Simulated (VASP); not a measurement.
## HfTiSi2: pressure against volume scale, fitted and tested on a withheld row

System: HfTiSi2, 1 Hf, 1 Ti and 2 Si in the cell, space group R-3m. It takes the structure of a Materials Project entry for ZrTiC2 (space group 166 there), with some of its atoms replaced by other elements, volume scaled by an estimate. From the study “A VASP study of HfTiSi2 (PBE + D4): structure first, properties next”.

Method: PBE with D4; plane waves and PAW (Hf_pv, Ti_sv, Si); invented cell (VASP 6.6.1). Settings shared by all rows: PAW datasets (Hf_pv, Ti_sv, Si), PAW release PBE 64, 8×8×8 k-mesh, ENCUT 400 eV, ISMEAR 0, SIGMA 0.05 eV. Spin-orbit coupling is left out, and with elements this heavy it would split and shift bands near the Fermi level. All values are for a static lattice at zero temperature.

The table, with one value held back:

```
volume scale  pressure (GPa)
        0.94            8.71
        0.96            5.55
        0.98            2.66
           1               ?
        1.02           -2.34
        1.04           -4.50
        1.06           -6.46
```

What pressure should the row at volume scale = 1 hold? Fit a suitable law to the other rows.

**Law.** The bulk modulus is B = −dP/d ln V, and it changes with volume, so the pressure is fitted as a parabola in u = ln(V/1). In symbols, P = c0 + c1 u + c2 u², with pressure in GPa.

**Fit.** Least squares on 6 rows gives c0 = 0.040998, c1 = -125.304 and c2 = 237.899.

```
volume scale          u  computed     fit  computed − fit
        0.94  -0.061875      8.71   8.705           0.005
        0.96  -0.040822      5.55   5.553          -0.003
        0.98  -0.020203      2.66   2.670          -0.010
        1.02   0.019803     -2.34  -2.347           0.007
        1.04   0.039221     -4.50  -4.508           0.008
        1.06   0.058269     -6.46  -6.453          -0.007
```

At V = 1, where u = 0, the slope gives B = −dP/d ln V = 125 GPa. The fit crosses zero pressure at u = 3.3e-4, V = 1.

Shape and fractional positions are held, so this modulus can lie above that of a cell free to relax.

**Prediction.** At volume scale = 1, u = 0, so the law predicts 0.041 GPa. The computed value is 0.04 GPa, within one unit of its last digit of the prediction. The row lies between fitted rows, so this is an interpolation. The miss is of the size of the rounding of the printed values.

Measured cost of this study's runs, whether or not they are used above (VASP, SCF, PBE+D4, HfTiSi2, 4 atoms, k-mesh 8×8×8, cutoff 400 eV): 7 runs, 1.8 to 2.4 min each, on 2 MPI ranks of AMD EPYC 7R43 (Zen 3), shared host.

[Lines on the potential files, build, host, timing and source positions are cut from VASP's logs without a mark.]

[Logs are printed without paths, hosts, clocks, repeated set-up lines and the standing remarks that a program may print on its own settings, such as how far it seeks lower states.]

[Hosts, paths, dates, database ids (printed as entryN), source tags and the programs' standing remarks are cut or masked in the printed files.]

[A measured line is paired with the nearest computed mode of its activity, which favours agreement.]

[In band tables of VASP the shares of atoms and orbitals are scaled to a sum of 1 inside the atoms' spheres.]
